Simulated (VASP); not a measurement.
# Zr3Cu (Pm-3m) in VASP: single point with r2SCAN

Aim: the single point of Zr3Cu with r2SCAN.

All numbers are computed with VASP 6.6.1; they aren't measurements. Logs are shortened: lines on timing, memory, paths and dates and some standing lists are left out, and cuts for length are marked.

## Step 1: The structure

It takes space group Pm-3m (No. 221, cubic). The conventional cell has a = 4.257 Å, b = 4.257 Å, c = 4.257 Å, α = 90.00°, β = 90.00°, γ = 90.00°. Around Zr (site symmetry 4/mmm) lie 8 Zr at 3.01 Å and 4 Cu at 3.01 Å. Cu (site symmetry m-3m) is surrounded by 12 Zr at 3.01 Å.

The cell comes from a database or a generator and needn't be the stable form of this composition.

## Step 2: Single point, r2SCAN

Input file POSCAR:

```
Zr3Cu
1.0
    4.2568051391      0.0000000000      0.0000000000
    0.0000000000      4.2568051391      0.0000000000
    0.0000000000      0.0000000000      4.2568051391
Zr Cu
3 1
Direct
    0.5000000000      0.5000000000      0.0000000000
    0.5000000000      0.0000000000      0.5000000000
    0.0000000000      0.5000000000      0.5000000000
    0.0000000000      0.0000000000      0.0000000000
```

Input file INCAR.step1:

```
PREC = Accurate ; ENCUT = 520
ISMEAR = 0 ; SIGMA = 0.1
LREAL = False ; LASPH = True
NELM = 100 ; NBANDS = 32
GGA = PE ; ALGO = Normal
EDIFF = 1E-4 ; LWAVE = True
LCHARG = False
```

Input file INCAR.step2:

```
PREC = Accurate ; ENCUT = 520
EDIFF = 1E-6 ; ISMEAR = 0
SIGMA = 0.1 ; LREAL = False
LASPH = True ; NELM = 100
ALGO = Normal ; ISIF = 2
LWAVE = False ; LCHARG = False
METAGGA = R2SCAN ; LMIXTAU = True
NBANDS = 32 ; ISTART = 1
```

Input file KPOINTS:

```
regular mesh
0
Gamma
  10 10 10
```

Potentials or basis: VASP PAW PBE potentials, release 64 (Zr_sv, Cu).

On the command line:

```sh
cat potpaw_PBE.64/Zr_sv/POTCAR potpaw_PBE.64/Cu/POTCAR > POTCAR
cp INCAR.step1 INCAR
mpirun -np 1 vasp_std > vasp.out
cp INCAR.step2 INCAR
mpirun -np 1 vasp_std > vasp.out
```

OUTCAR:

```text
PREC = Accurate
   ENCUT = 520
   EDIFF = 1E-6
   ISMEAR = 0
   LREAL = False
   LASPH = True
   NELM = 100
   ISIF = 2
   METAGGA = R2SCAN
   ISTART = 1

 ion  position               nearest neighbor table
   1  0.500  0.500  0.000-   2 3.01   3 3.01   4 3.01   2 3.01   3 3.01   2 3.01   4 3.01   2 3.01
                             3 3.01   4 3.01   3 3.01   4 3.01
   2  0.500  0.000  0.500-   1 3.01   3 3.01   4 3.01   1 3.01   4 3.01   1 3.01   3 3.01   1 3.01
                             3 3.01   4 3.01   4 3.01   3 3.01
   3  0.000  0.500  0.500-   1 3.01   2 3.01   4 3.01   1 3.01   4 3.01   2 3.01   4 3.01   4 3.01
                             1 3.01   2 3.01   1 3.01   2 3.01
   4  0.000  0.000  0.000-   1 3.01   2 3.01   3 3.01   2 3.01   3 3.01   1 3.01   3 3.01   3 3.01
                             1 3.01   2 3.01   2 3.01   1 3.01

  LATTYP: Found a simple cubic cell.
 ALAT       =     4.2568051391

  Lattice vectors:

 A1 = (   4.2568051391,   0.0000000000,   0.0000000000)
 A2 = (   0.0000000000,   4.2568051391,   0.0000000000)
 A3 = (   0.0000000000,   0.0000000000,   4.2568051391)

Analysis of symmetry for initial positions (statically):
=====================================================================
 Subroutine PRICEL returns:
 Original cell was already a primitive cell.

 Routine SETGRP: Setting up the symmetry group for a
 simple cubic supercell.

 Subroutine GETGRP returns: Found 48 space group operations
 (whereof 48 operations were pure point group operations)
 out of a pool of 48 trial point group operations.

The static configuration has the point symmetry O_h .

Analysis of symmetry for dynamics (positions and initial velocities):
=====================================================================
 Subroutine PRICEL returns:
 Original cell was already a primitive cell.

 Routine SETGRP: Setting up the symmetry group for a
 simple cubic supercell.

 Subroutine GETGRP returns: Found 48 space group operations
 (whereof 48 operations were pure point group operations)
 out of a pool of 48 trial point group operations.

The dynamic configuration has the point symmetry O_h .

 Subroutine INISYM returns: Found 48 space group operations
 (whereof 48 operations are pure point group operations),
 and found     1 'primitive' translations

----------------------------------------------------------------------------------------

                                     Primitive cell

  volume of cell :      77.1350

  direct lattice vectors                    reciprocal lattice vectors
     4.256805139  0.000000000  0.000000000     0.234917965  0.000000000  0.000000000
     0.000000000  4.256805139  0.000000000     0.000000000  0.234917965  0.000000000
     0.000000000  0.000000000  4.256805139     0.000000000  0.000000000  0.234917965

  length of vectors
     4.256805139  4.256805139  4.256805139     0.234917965  0.234917965  0.234917965

  position of ions in fractional coordinates (direct lattice)
     0.500000000  0.500000000  0.000000000
     0.500000000  0.000000000  0.500000000
     0.000000000  0.500000000  0.500000000
     0.000000000  0.000000000  0.000000000

  ion indices of the primitive-cell ions
   primitive index   ion index
                 1           1
                 2           2
                 3           3
                 4           4

----------------------------------------------------------------------------------------

 KPOINTS: regular mesh

Automatic generation of k-mesh.
 Grid dimensions read from file:
 generate k-points for:   10   10   10

 Generating k-lattice:

  Cartesian coordinates                     Fractional coordinates (reciprocal lattice)
     0.023491796  0.000000000  0.000000000     0.100000000  0.000000000  0.000000000
     0.000000000  0.023491796  0.000000000     0.000000000  0.100000000  0.000000000
     0.000000000  0.000000000  0.023491796     0.000000000  0.000000000  0.100000000

  Length of vectors
     0.023491796  0.023491796  0.023491796

  Shift w.r.t. Gamma in fractional coordinates (k-lattice)
     0.000000000  0.000000000  0.000000000

 Subroutine IBZKPT returns following result:
 ===========================================

 Found     56 irreducible k-points:

 Following reciprocal coordinates:
            Coordinates               Weight
  0.000000  0.000000  0.000000      1.000000
  0.100000  0.000000  0.000000      6.000000
  0.200000  0.000000  0.000000      6.000000
  0.300000  0.000000  0.000000      6.000000
  0.400000  0.000000  0.000000      6.000000
  0.500000  0.000000  0.000000      3.000000
[... 16 lines left out ...]
  0.200000  0.100000  0.100000     24.000000
  0.300000  0.100000  0.100000     24.000000
 [... further k-points ...]
   k-points           NKPTS =     56   k-points in BZ     NKDIM =     56   number of bands    NBANDS=     32
   number of dos      NEDOS =    301   number of ions     NIONS =      4
   total plane-waves  NPLWV =  32768
   dimension x,y,z NGX =    32 NGY =   32 NGZ =   32
   dimension x,y,z NGXF=    64 NGYF=   64 NGZF=   64
   ions per type =               3   1
   NGX,Y,Z   is equivalent  to a cutoff of  12.50, 12.50, 12.50 a.u.
   NGXF,Y,Z  is equivalent  to a cutoff of  24.99, 24.99, 24.99 a.u.
 SYSTEM =  unknown system
   PREC   = accura    normal or accurate (medium, high low for compatibility)
   ISTART =      1    job   : 0-new  1-cont  2-samecut
   ICHARG =      0    charge: 1-file 2-atom 10-const
   ISPIN  =      1    spin polarized calculation?
   LNONCOLLINEAR =      F non collinear calculations
   LSORBIT =      F    spin-orbit coupling
   LASPH  =      T    aspherical Exc in radial PAW
   ENCUT  =  520.0 eV  38.22 Ry    6.18 a.u.   7.91  7.91  7.91*2*pi/ulx,y,z
   NELM   =    100;   NELMIN=  2; NELMDL=  0     # of ELM steps
   EDIFF  = 0.1E-05   stopping-criterion for ELM
   LREAL  =      F    real-space projection
   EDIFFG = 0.1E-04   stopping-criterion for IOM
   NSW    =      0    number of steps for IOM
   IBRION =     -1    ionic relax: 0-MD 1-quasi-New 2-CG
   NFREE  =      0    steps in history (QN), initial steepest desc. (CG)
   ISIF   =      2    stress and relaxation
   ISYM   =      2    0-nonsym 1-usesym 2-fastsym
   POTIM  = 0.5000    time-step for ionic-motion
   TEBEG  =    0.0;   TEEND  =   0.0 temperature during run
   PSTRESS=    0.0 pullay stress
   NELECT =      47.0000    total number of electrons
   NUPDOWN=      -1.0000    fix difference up-down
   EMIN   =  10.00;   EMAX   =-10.00  energy-range for DOS
   EFERMI =   0.00;   METHOD = LEGACY
   ISMEAR =     0;   SIGMA  =   0.10  broadening in eV -4-tet -1-fermi 0-gaus
   EFERMI_NEDOS =   21; number of points for ismear=-14 and -15
   IALGO  =     38    algorithm
   IMIX   =      4    mixing-type and parameters
     AMIX     =   0.40;   BMIX     =  1.00
     AMIX_MAG =   1.60;   BMIX_MAG =  1.00
  volume/ion in A,a.u.               =      19.28       130.13
  Fermi-wavevector in a.u.,A,eV,Ry     =   1.387896  2.622744 26.208305  1.926256
  Thomas-Fermi vector in A             =   2.512074
   LORBIT       =      0    0 simple, 1 ext, 2 COOP (PROOUT), +10 PAW based schemes
   METAGGA = R2SCAN    functional components
   LHFCALC =     F    Hartree Fock is set to
   AEXX    =    0.0000 exact exchange contribution
   IVDW    =     0    specifies the selected vdW correction
   LEPSILON=     F    determine dielectric tensor
   LRPA    =     F    only Hartree local field effects (RPA)
 non-spin polarized calculation
 Gauss-broadening in eV      SIGMA  =   0.10
  energy-cutoff  :      520.00
  volume of cell :       77.13
 maximum number of plane-waves:      2103
 NGX is ok and might be reduce to    32
   NGX = 15   NGY = 15   NGZ = 15

 number of electron      47.0000026 magnetization

 Free energy of the ion-electron system (eV)
  ---------------------------------------------------
  ext. energy  EPLUGINS =         0.00000000
  ---------------------------------------------------
  free energy    TOTEN  =       -78.78681465 eV

  energy without entropy =      -78.75818515  energy(sigma->0) =      -78.77249990

 E-fermi :   9.1169     XC(G=0): -12.5387

 val. band max:        9.1111789897   @ k =   0.4000   0.3000   0.3000
 cond. band min:       9.1172981664   @ k =   0.3000   0.3000   0.2000
 fundamental gap:      0.0061191768
 Fermi energy:         9.1169115913

 k-point     1 :       0.0000    0.0000    0.0000
  band No.  band energies     occupation
      1     -41.0529      2.00000
      2     -40.7384      2.00000
      3     -40.7384      2.00000
      4     -18.8899      2.00000
      5     -18.8899      2.00000
      6     -18.8899      2.00000
[... 24 lines left out ...]
     31      14.5164      0.00000
     32      14.5164      0.00000

 k-point     2 :       0.1000    0.0000    0.0000
  band No.  band energies     occupation
      1     -41.0461      2.00000
      2     -40.7453      2.00000
      3     -40.7383      2.00000
      4     -18.8741      2.00000
      5     -18.8741      2.00000
      6     -18.8664      2.00000
[... 24 lines left out ...]
     31      14.2525      0.00000
     32      14.5151      0.00000

 k-point     3 :       0.2000    0.0000    0.0000
  band No.  band energies     occupation
      1     -41.0268      2.00000
      2     -40.7650      2.00000
      3     -40.7380      2.00000
      4     -18.8298      2.00000
      5     -18.8298      2.00000
      6     -18.7974      2.00000
[... 24 lines left out ...]
     31      13.5379      0.00000
     32      14.4706      0.00000

 k-point     4 :       0.3000    0.0000    0.0000
  band No.  band energies     occupation
      1     -40.9978      2.00000
      2     -40.7944      2.00000
      3     -40.7376      2.00000
      4     -18.7663      2.00000
      5     -18.7663      2.00000
      6     -18.6865      2.00000
[... 654 lines left out ...]
     31      14.0822      0.00000
     32      14.0822      0.00000

 k-point    23 :       0.2000    0.1000    0.1000
  band No.  band energies     occupation
      1     -41.0144      2.00000
      2     -40.7672      2.00000
      3     -40.7480      2.00000
      4     -18.8985      2.00000
      5     -18.7603      2.00000
      6     -18.7083      2.00000
[... 24 lines left out ...]
     31      13.8441      0.00000
     32      14.1013      0.00000

 k-point    24 :       0.3000    0.1000    0.1000
  band No.  band energies     occupation
      1     -40.9865      2.00000
      2     -40.7954      2.00000
      3     -40.7476      2.00000
      4     -18.8556      2.00000
      5     -18.6974      2.00000
      6     -18.6018      2.00000
[... 24 lines left out ...]
     31      13.6838      0.00000
     32      13.8226      0.00000

 [... further k-points ...]

------------------------ aborting loop because EDIFF is reached ----------------------------------------

  FORCE on cell =-STRESS in cart. coord.  units (eV):
  Direction    XX          YY          ZZ          XY          YZ          ZX
  --------------------------------------------------------------------------------------
  -------------------------------------------------------------------------------------
  Total        1.6032949      1.6032949      1.6032949      0.0000000      0.0000000      0.0000000
  in kB       33.3021809     33.3021809     33.3021809      0.0000000      0.0000000      0.0000000
  external PRESSURE =      33.3021809 kB  Pullay stress =       0.0000000 kB

 VOLUME and BASIS-vectors are now :
 -----------------------------------------------------------------------------
  energy-cutoff  :      520.00
  volume of cell :       77.13
      direct lattice vectors                 reciprocal lattice vectors
     4.256805139  0.000000000  0.000000000     0.234917965  0.000000000  0.000000000
     0.000000000  4.256805139  0.000000000     0.000000000  0.234917965  0.000000000
     0.000000000  0.000000000  4.256805139     0.000000000  0.000000000  0.234917965

 POSITION                                       TOTAL-FORCE (eV/Angst)
 -----------------------------------------------------------------------------------
      2.12840      2.12840      0.00000         0.000000      0.000000      0.000000
      2.12840      0.00000      2.12840         0.000000      0.000000      0.000000
      0.00000      2.12840      2.12840         0.000000      0.000000      0.000000
      0.00000      0.00000      0.00000         0.000000      0.000000      0.000000
 -----------------------------------------------------------------------------------
    total drift:                                0.000000     -0.000000     -0.000000

  FREE ENERGIE OF THE ION-ELECTRON SYSTEM (eV)
  ---------------------------------------------------
  free  energy   TOTEN  =       -78.7868146458 eV

  energy  without entropy=      -78.7581851530  energy(sigma->0) =      -78.77249990
```

Run time: 4.1 min. Hardware: 1 thread of Intel Xeon Platinum 8488C (Sapphire Rapids), shared host; peak memory 0.26 GiB.

Results:

| Item | Value |
| --- | --- |
| Free energy | -78.7868 eV |
| Pressure | 3.3 GPa |
| Band gap on the k mesh | none (metal or under the smearing width) |

Levels at points of the mesh, in eV from the Fermi level:
```csv
k point,band 20,band 21,band 22,band 23,band 24,band 25,band 26,band 27
"(0.00, 0.00, 0.00)",-1.08,-1.08,-1.08,-0.47,-0.47,2.97,2.97,2.97
"(0.50, 0.00, 0.00)",-2.42,-1.16,-0.84,-0.84,0.88,1.21,1.21,1.83
"(0.50, 0.50, 0.00)",-2.23,-1.24,-0.92,-0.24,-0.24,-0.24,1.41,1.41
"(0.50, 0.50, 0.50)",-1.50,-1.50,0.74,0.74,0.74,1.17,1.17,1.17
```

Caveat: the PAW data sets were made with another functional, which shifts forces and pressure a little.
